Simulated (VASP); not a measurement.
# A single sheet of ScHCl: what the settings do to the work function

How far does the level below the vacuum of a single sheet of ScHCl depend on the numerical settings, and how far on the functional?

Main program and level: VASP 6.6.1; LDA; plane waves and PAW (Cl, Sc_sv, H), in the first sound run; inputs show where later runs differ.

Most raw output is cut from this account.

## Step 1: The structure

The cell holds 6 atoms: 2 Cl, 2 Sc and 2 H. Its edges and angles: a = 3.495 Å, b = 3.495 Å, c = 20.744 Å, α = 90.0°, β = 90.0°, γ = 120.0°. It derives from ScHCl. 1 sheet cut from a layered arrangement of the crystal. Vacuum lies along c.

## Step 2: The base run

The base run sets the number that all others are held against.

The input, INCAR:

```
SYSTEM = ScHCl
PREC = Normal
ENCUT = 350
EDIFF = 1E-06
NELM = 120
ISMEAR = 0
SIGMA = 0.05
LREAL = .FALSE.
ALGO = Normal
GGA = CA
NBANDS = 25
LORBIT = 11
LWAVE = .FALSE.
LCHARG = .FALSE.
KPAR = 4
IDIPOL = 3
LDIPOL = .TRUE.
DIPOL = 0.5 0.5 0.5
LVHAR = .TRUE.
LVACPOTAV = .TRUE.
NEDOS = 1500
```

The input, POSCAR:

```
ScHCl
1.0
    3.4952533660      0.0000000000      0.0000000000
   -1.7476266830      3.0269782080      0.0000000000
    0.0000000000      0.0000000000     20.7437988004
Cl Sc H
2 2 2
Direct
    0.3333333330      0.6666666670      0.6384461650
    0.3333333330      0.6666666670      0.3615538350
    0.6666666670      0.3333333330      0.5604788170
    0.0000000000      0.0000000000      0.4395211830
    0.0000000000      0.0000000000      0.5360099470
    0.6666666670      0.3333333330      0.4639900530
```

The input, KPOINTS:

```
Automatic mesh
0
Gamma
9 9 1
0 0 0
```

Potentials, in the order of the species: Cl, Sc_sv and H (PBE family, release 64).

Run with:

```bash
mpirun -np 4 vasp_std
```

Run time: 19 s. Hardware: 4 MPI ranks of AMD EPYC 7R43, shared host; peak memory 0.55 GiB; 72 s of CPU time.

The PAW data sets were made with PBE, though LDA sets exist; this is a small mismatch.

Numbers from this step:

```
electronic cycles                          : 25
electrons                                  : 38
free energy (TOTEN)                        : -33.37 eV
energy at zero smearing                    : -33.37 eV
Fermi energy                               : -0.4205 eV
metallic                                   : yes
dipole moment                              : 0, 0, 2.00e-6 e·Å
vacuum levels                              : 3.721, 3.721 eV
work functions of the upper and lower face : 4.141, 4.141 eV
highest filled level below the vacuum      : 4.141 eV
```

Zero at the Fermi level. The planar average of the electrostatic potential by height:

```
height (Å)  planar average of the electrostatic potential (eV)
       0.0                                                4.14
       0.5                                                4.14
       1.0                                                4.14
       1.5                                                4.14
       2.0                                                4.14
       2.5                                                4.14
       3.0                                                4.14
       3.5                                                4.14
       4.0                                                4.14
       4.5                                                4.14
       5.0                                                4.14
       5.5                                                4.10
       6.0                                                3.88
       6.5                                                2.69
       7.0                                               -4.45
       7.5                                               -12.1
       8.0                                               -7.12
       8.5                                               -4.99
       9.0                                               -7.76
       9.5                                               -7.30
      10.0                                               -2.01
      10.5                                              -0.199
      11.0                                               -5.09
      11.5                                               -8.03
      12.0                                               -6.55
      12.5                                               -4.39
      13.0                                               -10.9
      13.5                                               -9.62
      14.0                                               0.670
      14.5                                                3.54
      15.0                                                4.04
      15.5                                                4.12
      16.0                                                4.14
      16.5                                                4.14
      17.0                                                4.14
      17.5                                                4.14
      18.0                                                4.14
      18.5                                                4.14
      19.0                                                4.14
      19.5                                                4.14
      20.0                                                4.14
      20.5                                                4.14
```

Density of states in the PAW spheres, an atom over height of the layer and energy from the Fermi level.

Ten even steps from '_' (0.00 states/eV) to '@' (1.88 states/eV), each cell a mean:
```
__##____##__
__..____..__
____________
__..____..__
__::____::__
__--____--__
____________
____________
____________
____________
____________
____________
::________::
@@..____..@@
@@--::::--@@
%%..____..%%
%%..____..%%
..________..
--________--
::..____..::
____________
____________
```
Columns: height of the layer (Å) from 7.5 to 13.2 (not evenly spaced); rows upwards: energy from the Fermi level (eV) from -7.9 to 0.5.

Force by atom:

```
atom  x (eV/Å)  y (eV/Å)  z (eV/Å)   size
 Cl1     0.000     0.000    -0.497  0.497
 Cl2     0.000     0.000     0.497  0.497
 Sc3     0.000     0.000     0.227  0.227
 Sc4     0.000     0.000    -0.227  0.227
  H5     0.000     0.000    -0.024  0.024
  H6     0.000     0.000     0.024  0.024
```

The highest filled level lies 4.14 eV below the vacuum at the upper face.

The map of layer states is cut here 0.5 eV above the Fermi level, so it leaves out the states above that.

## Step 3: Another mesh, mesh points along a 3, k-mesh 3×3×1

The mesh decides how well the Fermi level or the band edge is found.

INCAR: that of step 2 with these lines changed.

```diff
@@ -14,3 +14,3 @@
 LCHARG = .FALSE.
-KPAR = 4
+NCORE = 4
 IDIPOL = 3
@@ -20,2 +20 @@
 LVACPOTAV = .TRUE.
-NEDOS = 1500
```

POSCAR is that of step 2.

The input, KPOINTS:

```
Automatic mesh
0
Gamma
3 3 1
0 0 0
```

Run with:

```bash
mpirun -np 4 vasp_std
```

Run time: 6.2 s. Hardware: 4 MPI ranks; peak memory 0.32 GiB.

This step gave:

| Property | Result |
| --- | --- |
| electronic cycles | 24 |
| free energy (TOTEN) | -33.34 eV |
| energy at zero smearing | -33.34 eV |
| Fermi energy | -0.28 eV |
| vacuum levels | 3.738, 3.738 eV |
| work functions of the upper and lower face | 4.018, 4.018 eV |
| highest filled level below the vacuum | 4.018 eV |

Force by atom:

```
atom  x (eV/Å)  y (eV/Å)  z (eV/Å)   size
 Cl1     0.000     0.000    -0.518  0.518
 Cl2     0.000     0.000     0.518  0.518
 Sc3     0.000     0.000     0.549  0.549
 Sc4     0.000     0.000    -0.549  0.549
  H5     0.000     0.000    -0.051  0.051
  H6     0.000     0.000     0.051  0.051
```

Against the base run its depth below the vacuum changes by -0.12 eV and the energy by +5.2 meV an atom.

## Step 4: Another mesh, mesh points along a 6, k-mesh 6×6×1

INCAR: that of step 3 with these lines changed.

```diff
@@ -14,3 +14,3 @@
 LCHARG = .FALSE.
-NCORE = 4
+KPAR = 4
 IDIPOL = 3
```

POSCAR is that of step 3.

The input, KPOINTS:

```
Automatic mesh
0
Gamma
6 6 1
0 0 0
```

Run with:

```bash
mpirun -np 4 vasp_std
```

The job ended after 13 s (4 MPI ranks; peak memory 0.52 GiB; 50 s of CPU time).

Against the base run its depth below the vacuum changes by +0.04 eV and the energy by -1.9 meV an atom.

## Step 5: Another mesh, mesh points along a 12, k-mesh 12×12×1

INCAR is that of step 4.

POSCAR is that of step 4.

The input, KPOINTS:

```
Automatic mesh
0
Gamma
12 12 1
0 0 0
```

Run with:

```bash
mpirun -np 4 vasp_std
```

Wall time 29 s (4 MPI ranks); peak memory 0.61 GiB; 1.8 min of CPU time.

Against the base run its depth below the vacuum changes by -0.05 eV and the energy by -0.8 meV an atom.

## Step 6: Side by side

Times are for 4 MPI ranks of AMD EPYC 7R43, shared host. The series side by side:

```
no.  mesh points along a  highest filled level below the vacuum (eV)  energy at zero smearing (eV)   time  memory (GiB)
  1                    3                                       4.018                        -33.34  6.2 s          0.32
  2                    6                                       4.182                        -33.38   13 s          0.52
  3                   12                                       4.096                        -33.37   29 s          0.61
```

## Step 7: Another vacuum, vacuum width 5

Too little vacuum lets the faces of neighbouring images overlap, and too much only costs plane waves.

INCAR is that of step 5.

The input, POSCAR:

```
ScHCl
1.0
    3.4952533660      0.0000000000      0.0000000000
   -1.7476266830      3.0269782080      0.0000000000
    0.0000000000      0.0000000000     10.7437987829
Cl Sc H
2 2 2
Direct
    0.3333333330      0.6666666670      0.7673076301
    0.3333333330      0.6666666670      0.2326923699
    0.6666666670      0.3333333330      0.6167706541
    0.0000000000      0.0000000000      0.3832293459
    0.0000000000      0.0000000000      0.5695269067
    0.6666666670      0.3333333330      0.4304730933
```

The input, KPOINTS:

```
Automatic mesh
0
Gamma
9 9 1
0 0 0
```

Run with:

```bash
mpirun -np 4 vasp_std
```

Run time: 8.6 s. Hardware: 4 MPI ranks; peak memory 0.42 GiB; 31 s of CPU time.

Numbers from this step:

```yaml
electronic_cycles: 16
energy_at_zero_smearing: -33.38 eV
fermi_energy: 3.034 eV
dipole_moment: 0, 0, 1.00e-6 e·Å
```

Force by atom:

```
atom  x (eV/Å)  y (eV/Å)  z (eV/Å)   size
 Cl1     0.000     0.000    -0.486  0.486
 Cl2     0.000     0.000     0.486  0.486
 Sc3     0.000     0.000     0.226  0.226
 Sc4     0.000     0.000    -0.226  0.226
  H5     0.000     0.000    -0.024  0.024
  H6     0.000     0.000     0.024  0.024
```

The program found no flat vacuum in this gap and printed no vacuum level, so no level below the vacuum can be given.

## Step 8: Another vacuum, vacuum width 8

INCAR is that of step 7.

The input, POSCAR:

```
ScHCl
1.0
    3.4952533660      0.0000000000      0.0000000000
   -1.7476266830      3.0269782080      0.0000000000
    0.0000000000      0.0000000000     13.7437987829
Cl Sc H
2 2 2
Direct
    0.3333333330      0.6666666670      0.7089596506
    0.3333333330      0.6666666670      0.2910403494
    0.6666666670      0.3333333330      0.5912819251
    0.0000000000      0.0000000000      0.4087180749
    0.0000000000      0.0000000000      0.5543505553
    0.6666666670      0.3333333330      0.4456494447
```

KPOINTS is that of step 7.

Run with:

```bash
mpirun -np 4 vasp_std
```

Run time: 11 s. Hardware: 4 MPI ranks; peak memory 0.47 GiB.

Against the base run its depth below the vacuum changes by -0.00 eV and the energy by -0.1 meV an atom.

## Step 9: Another vacuum, vacuum width 24

INCAR is that of step 8.

The input, POSCAR:

```
ScHCl
1.0
    3.4952533660      0.0000000000      0.0000000000
   -1.7476266830      3.0269782080      0.0000000000
    0.0000000000      0.0000000000     29.7437987829
Cl Sc H
2 2 2
Direct
    0.3333333330      0.6666666670      0.5965545596
    0.3333333330      0.6666666670      0.4034454404
    0.6666666670      0.3333333330      0.5421788898
    0.0000000000      0.0000000000      0.4578211102
    0.0000000000      0.0000000000      0.5251139103
    0.6666666670      0.3333333330      0.4748860897
```

KPOINTS is that of step 8.

Run with:

```bash
mpirun -np 4 vasp_std
```

The job ended after 31 s (4 MPI ranks; peak memory 0.65 GiB; 2 min of CPU time).

Against the base run its depth below the vacuum changes by +0.00 eV and the energy by +0.1 meV an atom.

## Step 10: The series together

Times are for 4 MPI ranks of AMD EPYC 7R43, shared host. The runs compared:

```
no.  vacuum width  electronic cycles  pressure (GPa)   time  memory (GiB)
  1             5                 16          -4.097  8.6 s          0.42
  2             8                 20          -3.175   11 s          0.47
  3            24                 26          -1.465   31 s          0.65
```

## Step 11: A lower cutoff, ENCUT 210

A lower cutoff is cheaper, and the test is whether a potential difference survives it better than the total energy.

INCAR: that of step 9 with these lines changed.

```diff
@@ -2,3 +2,3 @@
 PREC = Normal
-ENCUT = 350
+ENCUT = 210
 EDIFF = 1E-06
```

The input, POSCAR:

```
ScHCl
1.0
    3.4952533660      0.0000000000      0.0000000000
   -1.7476266830      3.0269782080      0.0000000000
    0.0000000000      0.0000000000     20.7437988004
Cl Sc H
2 2 2
Direct
    0.3333333330      0.6666666670      0.6384461650
    0.3333333330      0.6666666670      0.3615538350
    0.6666666670      0.3333333330      0.5604788170
    0.0000000000      0.0000000000      0.4395211830
    0.0000000000      0.0000000000      0.5360099470
    0.6666666670      0.3333333330      0.4639900530
```

KPOINTS is that of step 9.

Run with:

```bash
mpirun -np 4 vasp_std
```

Elapsed: 9.4 s, on 4 MPI ranks; peak memory 0.49 GiB; 34 s of CPU time.

Numbers from this step:

```yaml
electronic_cycles: 23
free_energy_toten: -33.14 eV
energy_at_zero_smearing: -33.14 eV
fermi_energy: -0.4093 eV
dipole_moment: 0, 0, 0 e·Å
vacuum_levels: 3.722, 3.722 eV
work_functions_of_the_upper_and_lower_face: 4.131, 4.131 eV
highest_filled_level_below_the_vacuum: 4.131 eV
```

Against the base run its depth below the vacuum changes by -0.01 eV and the energy by +38.2 meV an atom.

## Step 12: A lower cutoff, ENCUT 280

INCAR: that of step 11 with these lines changed.

```diff
@@ -2,3 +2,3 @@
 PREC = Normal
-ENCUT = 210
+ENCUT = 280
 EDIFF = 1E-06
```

POSCAR is that of step 11.

KPOINTS is that of step 11.

Run with:

```bash
mpirun -np 4 vasp_std
```

Wall time 15 s (4 MPI ranks); peak memory 0.48 GiB.

This step gave:

```yaml
electronic_cycles: 24
free_energy_toten: -33.35 eV
energy_at_zero_smearing: -33.35 eV
fermi_energy: -0.4181 eV
dipole_moment: 0, 0, -1.00e-6 e·Å
vacuum_levels: 3.723, 3.723 eV
work_functions_of_the_upper_and_lower_face: 4.141, 4.141 eV
highest_filled_level_below_the_vacuum: 4.141 eV
```

Against the base run its depth below the vacuum changes by -0.00 eV and the energy by +4.1 meV an atom.

## Step 13: Another smearing width, SIGMA 0.02

The width trades sharpness at the Fermi level against the mesh needed.

INCAR: that of step 12 with these lines changed.

```diff
@@ -2,3 +2,3 @@
 PREC = Normal
-ENCUT = 280
+ENCUT = 350
 EDIFF = 1E-06
@@ -6,3 +6,3 @@
 ISMEAR = 0
-SIGMA = 0.05
+SIGMA = 0.02
 LREAL = .FALSE.
```

POSCAR is that of step 12.

KPOINTS is that of step 12.

Run with:

```bash
mpirun -np 4 vasp_std
```

Elapsed: 21 s, on 4 MPI ranks; peak memory 0.54 GiB.

This step gave:

| Quantity | Value |
| --- | --- |
| electronic cycles | 25 |
| free energy (TOTEN) | -33.37 eV |
| energy at zero smearing | -33.37 eV |
| Fermi energy | -0.4191 eV |
| dipole moment | 0, 0, 2.00e-6 e·Å |
| vacuum levels | 3.72, 3.72 eV |
| work functions of the upper and lower face | 4.139, 4.139 eV |
| highest filled level below the vacuum | 4.139 eV |

Against the base run its depth below the vacuum changes by -0.00 eV and the energy by +0.1 meV an atom.

## Step 14: Another smearing width, SIGMA 0.4

INCAR: that of step 13 with these lines changed.

```diff
@@ -6,3 +6,3 @@
 ISMEAR = 0
-SIGMA = 0.02
+SIGMA = 0.4
 LREAL = .FALSE.
```

POSCAR is that of step 13.

KPOINTS is that of step 13.

Run with:

```bash
mpirun -np 4 vasp_std
```

Elapsed: 20 s, on 4 MPI ranks; peak memory 0.57 GiB.

This step gave:

```
free energy (TOTEN)                        : -33.42 eV
energy at zero smearing                    : -33.38 eV
Fermi energy                               : -0.5379 eV
vacuum levels                              : 3.725, 3.725 eV
work functions of the upper and lower face : 4.263, 4.263 eV
highest filled level below the vacuum      : 4.263 eV
```

Against the base run its depth below the vacuum changes by +0.12 eV and the energy by -0.9 meV an atom.

## Step 15: All levels side by side

Times are for 4 MPI ranks of AMD EPYC 7R43, shared host. Results by setting:

```
no.                       run  electronic cycles  cutoff used less the lowest (eV)  free energy (TOTEN) (eV)  pressure (GPa)  highest filled level below the vacuum (eV)   time  memory (GiB)
  1                  base run                 25                               140                    -33.37          -2.099                                       4.141   19 s          0.55
  2    series over the cutoff                 23                                 0                    -33.14          -6.452                                       4.131  9.4 s          0.49
  3    series over the cutoff                 24                                70                    -33.35          -2.523                                       4.141   15 s          0.48
  4  series over the smearing                 25                               140                    -33.37          -2.093                                       4.139   21 s          0.54
  5  series over the smearing                 25                               140                    -33.42          -2.073                                       4.263   20 s          0.57
```

## Step 16: Another level, functional PBE, disp none

This step: PBE; plane waves and PAW (Cl, Sc_sv, H) (VASP 6.6.1).

Beside the numerical settings stands the choice of exchange and correlation.

INCAR: that of step 14 with these lines changed.

```diff
@@ -6,6 +6,6 @@
 ISMEAR = 0
-SIGMA = 0.4
+SIGMA = 0.05
 LREAL = .FALSE.
 ALGO = Normal
-GGA = CA
+GGA = PE
 NBANDS = 25
```

POSCAR is that of step 14.

KPOINTS is that of step 14.

Run with:

```bash
mpirun -np 4 vasp_std
```

Run time: 24 s. Hardware: 4 MPI ranks; peak memory 0.61 GiB; 92 s of CPU time.

This step gave:

| Quantity | Value |
| --- | --- |
| electronic cycles | 24 |
| free energy (TOTEN) | -31.10 eV |
| energy at zero smearing | -31.10 eV |
| Fermi energy | -0.0889 eV |
| vacuum levels | 3.729, 3.729 eV |
| work functions of the upper and lower face | 3.818, 3.818 eV |
| highest filled level below the vacuum | 3.818 eV |

Against the base run its depth below the vacuum changes by -0.32 eV.

## Step 17: Another level, functional PBEsol, disp none

This step: PBEsol; plane waves and PAW (Cl, Sc_sv, H) (VASP 6.6.1).

INCAR: that of step 16 with these lines changed.

```diff
@@ -9,3 +9,3 @@
 ALGO = Normal
-GGA = PE
+GGA = PS
 NBANDS = 25
```

POSCAR is that of step 16.

KPOINTS is that of step 16.

Run with:

```bash
mpirun -np 4 vasp_std
```

Run time: 22 s. Hardware: 4 MPI ranks; peak memory 0.62 GiB; 84 s of CPU time.

(Part 1 of 2 ends here.)

[Lines on the potential files, build, host, timing and source positions are cut from VASP's logs without a mark.]

[Logs are printed without paths, hosts, clocks, repeated set-up lines and the standing remarks that a program may print on its own settings, such as how far it seeks lower states.]

[Hosts, paths, dates, database ids (printed as entryN), source tags and the programs' standing remarks are cut or masked in the printed files.]

[Runs that stopped without an error message from VASP are left out.]

[In band tables of VASP the shares of atoms and orbitals are scaled to a sum of 1 inside the atoms' spheres.]
